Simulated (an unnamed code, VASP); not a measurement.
# Cross-check of TaN between VASP and the unnamed code, part 2 of 3

Wanted: the spread between two codes on one cell, functional and k mesh. The cell is taken from a series of runs on this material, whose earlier steps may have relaxed, scaled, displaced or heated it; both programs get it as it stands.

VASP 6.6.1 and the unnamed code.

So far: Starting point; the unnamed code: zone-centre phonons, PBEsol.

## (3) VASP: zone-centre phonons, PBEsol

Level of this step: PBEsol; plane waves and PAW (N, Ta_pv) (VASP).

The same cell, functional, mesh and smearing now go to VASP, with its own data sets.

Lines of VASP's logs that name or quote its potential files are left out.

INCAR

```
SYSTEM = TaN
PREC = Accurate
ENCUT = 600
EDIFF = 1E-08
NELM = 120
ISMEAR = 1
SIGMA = 0.2
LREAL = .FALSE.
ALGO = Normal
GGA = PS
NBANDS = 30
LASPH = .TRUE.
LORBIT = 11
LWAVE = .FALSE.
LCHARG = .FALSE.
ISIF = 2
IBRION = 8
GGA_COMPAT = .FALSE.
KPAR = 2
```

POSCAR

```
TaN
1.0
    5.1658570985      0.0000000000      0.0000000000
   -2.5829285493      4.4737634796      0.0000000000
    0.0000000000      0.0000000000      2.9249816122
N Ta
3 3
Direct
    0.3938906713      0.0000000025      0.0000000000
    0.6061093472      0.6061093404      0.0000000000
    0.0000000092      0.3938906645      0.0000000000
    0.3333333426      0.6666666691      0.5000000000
    0.6666666759      0.3333333358      0.5000000000
    0.0000000092      0.0000000025      0.0000000000
```

KPOINTS

```
Automatic mesh
0
Gamma
9 9 12
0 0 0
```

PAW data sets: N and Ta_pv (PBE family, release 64).

The run is started by

```console
mpirun -np 2 vasp_std
```

Log:

```text
[banner, memory and clock lines left out]
running    2 mpi-ranks, on    1 nodes
 distrk:  each k-point on    1 cores,    2 groups
 distr:  one band on    1 cores,    1 groups

 POSCAR found type information on POSCAR N Ta
 POSCAR found :  2 types and       6 ions
|                                                                             |
|               ----> ADVICE to this user running VASP <----                  |
|                                                                             |
|     You enforced a specific xc type in the INCAR file but a different       |
|     [... a line on the potential file left out ...]
|     I HOPE YOU KNOW WHAT YOU ARE DOING!                                     |
|                                                                             |

 LDA part: xc-table for (Slater+PW92), standard interpolation
 POSCAR, INCAR and KPOINTS ok, starting setup
 FFT: planning ... GRIDC
 FFT: planning ... GRID_SOFT
 FFT: planning ... GRID
 WAVECAR not read
 entering main loop
       N       E                     dE             d eps       ncg     rms          rms(c)
DAV:   1     0.478803805428E+03    0.47880E+03   -0.28658E+04  5040   0.187E+03
DAV:   2    -0.466404832300E+02   -0.52544E+03   -0.50578E+03  5736   0.516E+02
DAV:   3    -0.799307054949E+02   -0.33290E+02   -0.32742E+02  6168   0.123E+02
DAV:   4    -0.806595281149E+02   -0.72882E+00   -0.72202E+00  6210   0.176E+01
DAV:   5    -0.806788359512E+02   -0.19308E-01   -0.19280E-01  6238   0.224E+00    0.443E+01
DAV:   6    -0.717759580503E+02    0.89029E+01   -0.52526E+01  6526   0.406E+01    0.191E+01
DAV:   7    -0.715298805304E+02    0.24608E+00   -0.22200E+00  6090   0.893E+00    0.105E+01
DAV:   8    -0.714591053853E+02    0.70775E-01   -0.35065E-01  6062   0.391E+00    0.877E-01
DAV:   9    -0.714461705410E+02    0.12935E-01   -0.41479E-02  6346   0.147E+00    0.371E-01
DAV:  10    -0.714457812115E+02    0.38933E-03   -0.16003E-02  6500   0.652E-01    0.177E-01
DAV:  11    -0.714453698947E+02    0.41132E-03   -0.46019E-03  6442   0.383E-01    0.508E-02
DAV:  12    -0.714453280958E+02    0.41799E-04   -0.28631E-04  6384   0.102E-01    0.152E-02
DAV:  13    -0.714453276970E+02    0.39875E-06   -0.16522E-05  6934   0.244E-02    0.509E-03
DAV:  14    -0.714453275612E+02    0.13584E-06   -0.74479E-07  6438   0.599E-03    0.126E-03
DAV:  15    -0.714453274759E+02    0.85262E-07   -0.63839E-08  5708   0.197E-03    0.205E-04
DAV:  16    -0.714453274731E+02    0.28713E-08   -0.41523E-09  3996   0.505E-04
   1 F= -.71445327E+02 E0= -.71446507E+02  d E =0.353805E-02
 Linear response reoptimize wavefunctions to high precision
DAV:   1    -0.714453274704E+02    0.26239E-08   -0.74106E-10  4026   0.257E-04
DAV:   2    -0.714453274704E+02   -0.90949E-11   -0.13329E-10  3930   0.889E-05
 Linear response DOF=           7
 Linear response progress:
  Degree of freedom:   1/  7
       N       E                     dE             d eps       ncg     rms          rms(c)
RMM:   1    -0.253385016892E+00   -0.25339E+00    0.11388E-01 22330   0.239E+00
RMM:   2    -0.244300088486E+00    0.90849E-02   -0.12953E-02 17850   0.470E-01    0.373E-01
RMM:   3    -0.245283459551E+00   -0.98337E-03   -0.39020E-03 18032   0.213E-01    0.222E-01
RMM:   4    -0.246396564396E+00   -0.11131E-02   -0.66758E-04 17758   0.111E-01    0.654E-02
RMM:   5    -0.246692870246E+00   -0.29631E-03   -0.99927E-05 19692   0.415E-02    0.248E-02
RMM:   6    -0.246688513490E+00    0.43568E-05   -0.12782E-05 19766   0.158E-02    0.490E-03
RMM:   7    -0.246658003020E+00    0.30510E-04   -0.32002E-06 18059   0.590E-03    0.101E-03
RMM:   8    -0.246656407388E+00    0.15956E-05   -0.64303E-07 20876   0.199E-03    0.518E-04
RMM:   9    -0.246657789263E+00   -0.13819E-05   -0.57492E-07 20186   0.666E-04    0.193E-04
RMM:  10    -0.246657381576E+00    0.40769E-06   -0.11977E-08 20077   0.314E-04    0.829E-05
RMM:  11    -0.246657615951E+00   -0.23438E-06   -0.18687E-07 21104   0.181E-04    0.212E-05
RMM:  12    -0.246657669800E+00   -0.53849E-07   -0.87222E-09 21298   0.119E-04    0.561E-06
RMM:  13    -0.246657655731E+00    0.14069E-07   -0.17047E-08 22024   0.101E-04    0.231E-06
RMM:  14    -0.246657653195E+00    0.25363E-08   -0.18582E-08 21998   0.953E-05    0.101E-06
 first order change of Fermi-energy   0.23701E-01
 force on displaced ion       1 direction 1 : -20.889  -0.000   0.000
 Linear response progress:
  Degree of freedom:   2/  7
       N       E                     dE             d eps       ncg     rms          rms(c)
RMM:   1    -0.251245380639E+00   -0.25125E+00    0.14126E-01 36623   0.238E+00
RMM:   2    -0.243375206932E+00    0.78702E-02   -0.15367E-02 29241   0.487E-01    0.388E-01
RMM:   3    -0.244227848391E+00   -0.85264E-03   -0.34884E-03 30468   0.226E-01    0.242E-01
[...]
RMM:   5    -0.231902888282E+00   -0.57964E-04   -0.10314E-04 31243   0.367E-02    0.744E-03
RMM:   6    -0.231865519602E+00    0.37369E-04   -0.82143E-06 31526   0.981E-03    0.193E-03
RMM:   7    -0.231855793877E+00    0.97257E-05   -0.68385E-07 30827   0.333E-03    0.810E-04
RMM:   8    -0.231858473684E+00   -0.26798E-05   -0.96729E-07 32728   0.103E-03    0.299E-04
RMM:   9    -0.231858584867E+00   -0.11118E-06   -0.73539E-08 31201   0.380E-04    0.856E-05
[...]
RMM:  25    -0.204051052445E+00   -0.41790E-09    0.46042E-07 43589   0.151E-04    0.113E-07
RMM:  26    -0.204051053234E+00   -0.78831E-09    0.46518E-07 43775   0.150E-04    0.449E-08
 first order change of Fermi-energy  -0.36650E-03
 force on displaced ion       4 direction 1 : -27.250  -0.004   0.000
 Linear response progress:
  Degree of freedom:   5/  7
       N       E                     dE             d eps       ncg     rms          rms(c)
RMM:   1    -0.144815961707E+00   -0.14482E+00    0.10413E+01 10774   0.198E+01
RMM:   2    -0.170885879575E+00   -0.26070E-01   -0.39333E-02 16965   0.125E+00    0.134E-01
RMM:   3    -0.170309344338E+00    0.57654E-03   -0.73097E-03 18924   0.324E-01    0.727E-02
RMM:   4    -0.169708673591E+00    0.60067E-03   -0.91385E-04 21509   0.120E-01    0.264E-02
RMM:   5    -0.169510330502E+00    0.19834E-03   -0.95879E-05 21577   0.304E-02    0.730E-03
RMM:   6    -0.169454513021E+00    0.55817E-04   -0.40399E-05 21116   0.105E-02    0.136E-03
RMM:   7    -0.169453127899E+00    0.13851E-05   -0.18870E-05 21087   0.441E-03    0.494E-04
RMM:   8    -0.169453123314E+00    0.45852E-08   -0.22115E-05 21308   0.205E-03    0.185E-04
RMM:   9    -0.169454157595E+00   -0.10343E-05   -0.14772E-05 22463   0.110E-03    0.776E-05
RMM:  10    -0.169454462821E+00   -0.30523E-06   -0.86240E-06 20045   0.695E-04    0.328E-05
RMM:  11    -0.169454839375E+00   -0.37655E-06   -0.63842E-06 21252   0.480E-04    0.201E-05
RMM:  12    -0.169454728486E+00    0.11089E-06   -0.36431E-06 22219   0.333E-04    0.987E-06
RMM:  13    -0.169454870665E+00   -0.14218E-06   -0.31416E-06 22148   0.261E-04    0.448E-06
RMM:  14    -0.169454834976E+00    0.35690E-07   -0.17769E-06 22242   0.218E-04    0.260E-06
RMM:  15    -0.169454866648E+00   -0.31673E-07   -0.16129E-06 23950   0.187E-04    0.213E-06
RMM:  16    -0.169454833586E+00    0.33062E-07   -0.92262E-07 23221   0.170E-04    0.105E-06
RMM:  17    -0.169454832579E+00    0.10075E-08   -0.93106E-07 23638   0.158E-04    0.381E-06
RMM:  18    -0.169454846701E+00   -0.14122E-07   -0.48841E-07 23258   0.153E-04    0.172E-06
RMM:  19    -0.169454843489E+00    0.32117E-08   -0.54598E-07 23871   0.145E-04    0.184E-06
RMM:  20    -0.169454819934E+00    0.23555E-07   -0.27717E-07 23428   0.140E-04    0.224E-06
RMM:  21    -0.169454830785E+00   -0.10851E-07   -0.32946E-07 23238   0.138E-04    0.284E-06
RMM:  22    -0.169454823886E+00    0.68989E-08   -0.18064E-07 24253   0.137E-04    0.231E-06
RMM:  23    -0.169454830293E+00   -0.64064E-08   -0.19098E-07 23885   0.135E-04    0.244E-06
 first order change of Fermi-energy   0.19834E-03
 force on displaced ion       4 direction 3 :  -0.000  -0.000 -21.938
 Linear response progress:
  Degree of freedom:   6/  7
       N       E                     dE             d eps       ncg     rms          rms(c)
RMM:   1    -0.178258723258E+00   -0.17826E+00    0.10818E+01 10851   0.189E+01
RMM:   2    -0.209736533963E+00   -0.31478E-01   -0.51846E-02 16637   0.127E+00    0.290E-01
RMM:   3    -0.209393679037E+00    0.34285E-03   -0.93822E-03 18905   0.308E-01    0.172E-01
RMM:   4    -0.208887238922E+00    0.50644E-03   -0.98987E-04 19799   0.132E-01    0.631E-02
RMM:   5    -0.208736232905E+00    0.15101E-03   -0.17071E-04 20920   0.437E-02    0.255E-02
RMM:   6    -0.208666424524E+00    0.69808E-04   -0.76442E-05 20909   0.190E-02    0.481E-03
RMM:   7    -0.208661785545E+00    0.46390E-05   -0.38848E-05 20697   0.111E-02    0.244E-03
RMM:   8    -0.208661549135E+00    0.23641E-06   -0.20632E-05 20410   0.539E-03    0.661E-04
RMM:   9    -0.208663375682E+00   -0.18265E-05   -0.11403E-05 21332   0.278E-03    0.753E-04
RMM:  10    -0.208664414180E+00   -0.10385E-05   -0.81045E-06 20383   0.184E-03    0.176E-04
RMM:  11    -0.208665176533E+00   -0.76235E-06   -0.41068E-06 21861   0.997E-04    0.261E-04
RMM:  12    -0.208665336685E+00   -0.16015E-06   -0.26962E-06 20232   0.754E-04    0.242E-05
RMM:  13    -0.208665396047E+00   -0.59363E-07   -0.16480E-06 21540   0.416E-04    0.239E-05
RMM:  14    -0.208665574969E+00   -0.17892E-06   -0.10991E-06 21412   0.296E-04    0.248E-05
RMM:  15    -0.208665636990E+00   -0.62021E-07   -0.67753E-07 22240   0.246E-04    0.691E-06
RMM:  16    -0.208665723894E+00   -0.86904E-07   -0.39084E-07 22086   0.204E-04    0.361E-06
RMM:  17    -0.208665710062E+00    0.13832E-07   -0.17643E-07 23750   0.177E-04    0.302E-06
RMM:  18    -0.208665733804E+00   -0.23741E-07   -0.64072E-08 23934   0.163E-04    0.190E-06
RMM:  19    -0.208665734200E+00   -0.39604E-09    0.79915E-09 24520   0.152E-04    0.294E-06
 first order change of Fermi-energy  -0.35868E-03
 force on displaced ion       6 direction 1 : -28.185   0.000   0.000
 Linear response progress:
  Degree of freedom:   7/  7
       N       E                     dE             d eps       ncg     rms          rms(c)
RMM:   1    -0.130564730693E+00   -0.13056E+00    0.12909E+01  8078   0.168E+01
RMM:   2    -0.155774029450E+00   -0.25209E-01   -0.34882E-02 11037   0.102E+00    0.141E-01
RMM:   3    -0.154477435768E+00    0.12966E-02   -0.49546E-03 12675   0.257E-01    0.709E-02
RMM:   4    -0.153519145370E+00    0.95829E-03   -0.77012E-04 13899   0.110E-01    0.328E-02
RMM:   5    -0.153143277545E+00    0.37587E-03   -0.68979E-05 14464   0.315E-02    0.285E-03
RMM:   6    -0.153149107534E+00   -0.58300E-05   -0.16674E-05 14125   0.901E-03    0.134E-03
RMM:   7    -0.153154237721E+00   -0.51302E-05   -0.80382E-06 14851   0.311E-03    0.370E-04
RMM:   8    -0.153157308639E+00   -0.30709E-05   -0.35477E-06 14853   0.120E-03    0.773E-05
RMM:   9    -0.153158044862E+00   -0.73622E-06   -0.19473E-06 14950   0.654E-04    0.334E-05
RMM:  10    -0.153158368562E+00   -0.32370E-06   -0.11213E-06 15225   0.408E-04    0.133E-05
RMM:  11    -0.153158533163E+00   -0.16460E-06   -0.71915E-07 15473   0.284E-04    0.548E-06
RMM:  12    -0.153158555870E+00   -0.22707E-07   -0.48356E-07 15658   0.215E-04    0.549E-06
RMM:  13    -0.153158443985E+00    0.11189E-06   -0.31531E-07 14834   0.184E-04    0.183E-05
RMM:  14    -0.153158575047E+00   -0.13106E-06   -0.20354E-07 14587   0.162E-04    0.729E-06
RMM:  15    -0.153158608246E+00   -0.33198E-07   -0.15051E-07 16142   0.143E-04    0.525E-06
RMM:  16    -0.153158621781E+00   -0.13536E-07   -0.96977E-08 15627   0.133E-04    0.457E-06
RMM:  17    -0.153158613704E+00    0.80768E-08   -0.85415E-08 14624   0.127E-04    0.589E-06
 first order change of Fermi-energy   0.54767E-03
 force on displaced ion       6 direction 3 :   0.000  -0.000 -11.548
 Linear response finished
```

Hardware: 2 MPI ranks of Intel Xeon Platinum 8375C at 2.90GHz (Ice Lake), shared host.

[end of part 2 of 3]

[Lines on the potential files, build, host, timing and source positions are cut from VASP's logs without a mark.]

[Logs are printed without paths, hosts, clocks, repeated set-up lines and the standing remarks that a program may print on its own settings, such as how far it seeks lower states.]

[Hosts, paths, dates, database ids (printed as entryN), source tags and the programs' standing remarks are cut or masked in the printed files.]

[VASP runs that did not converge can be left out without a line of their own.]
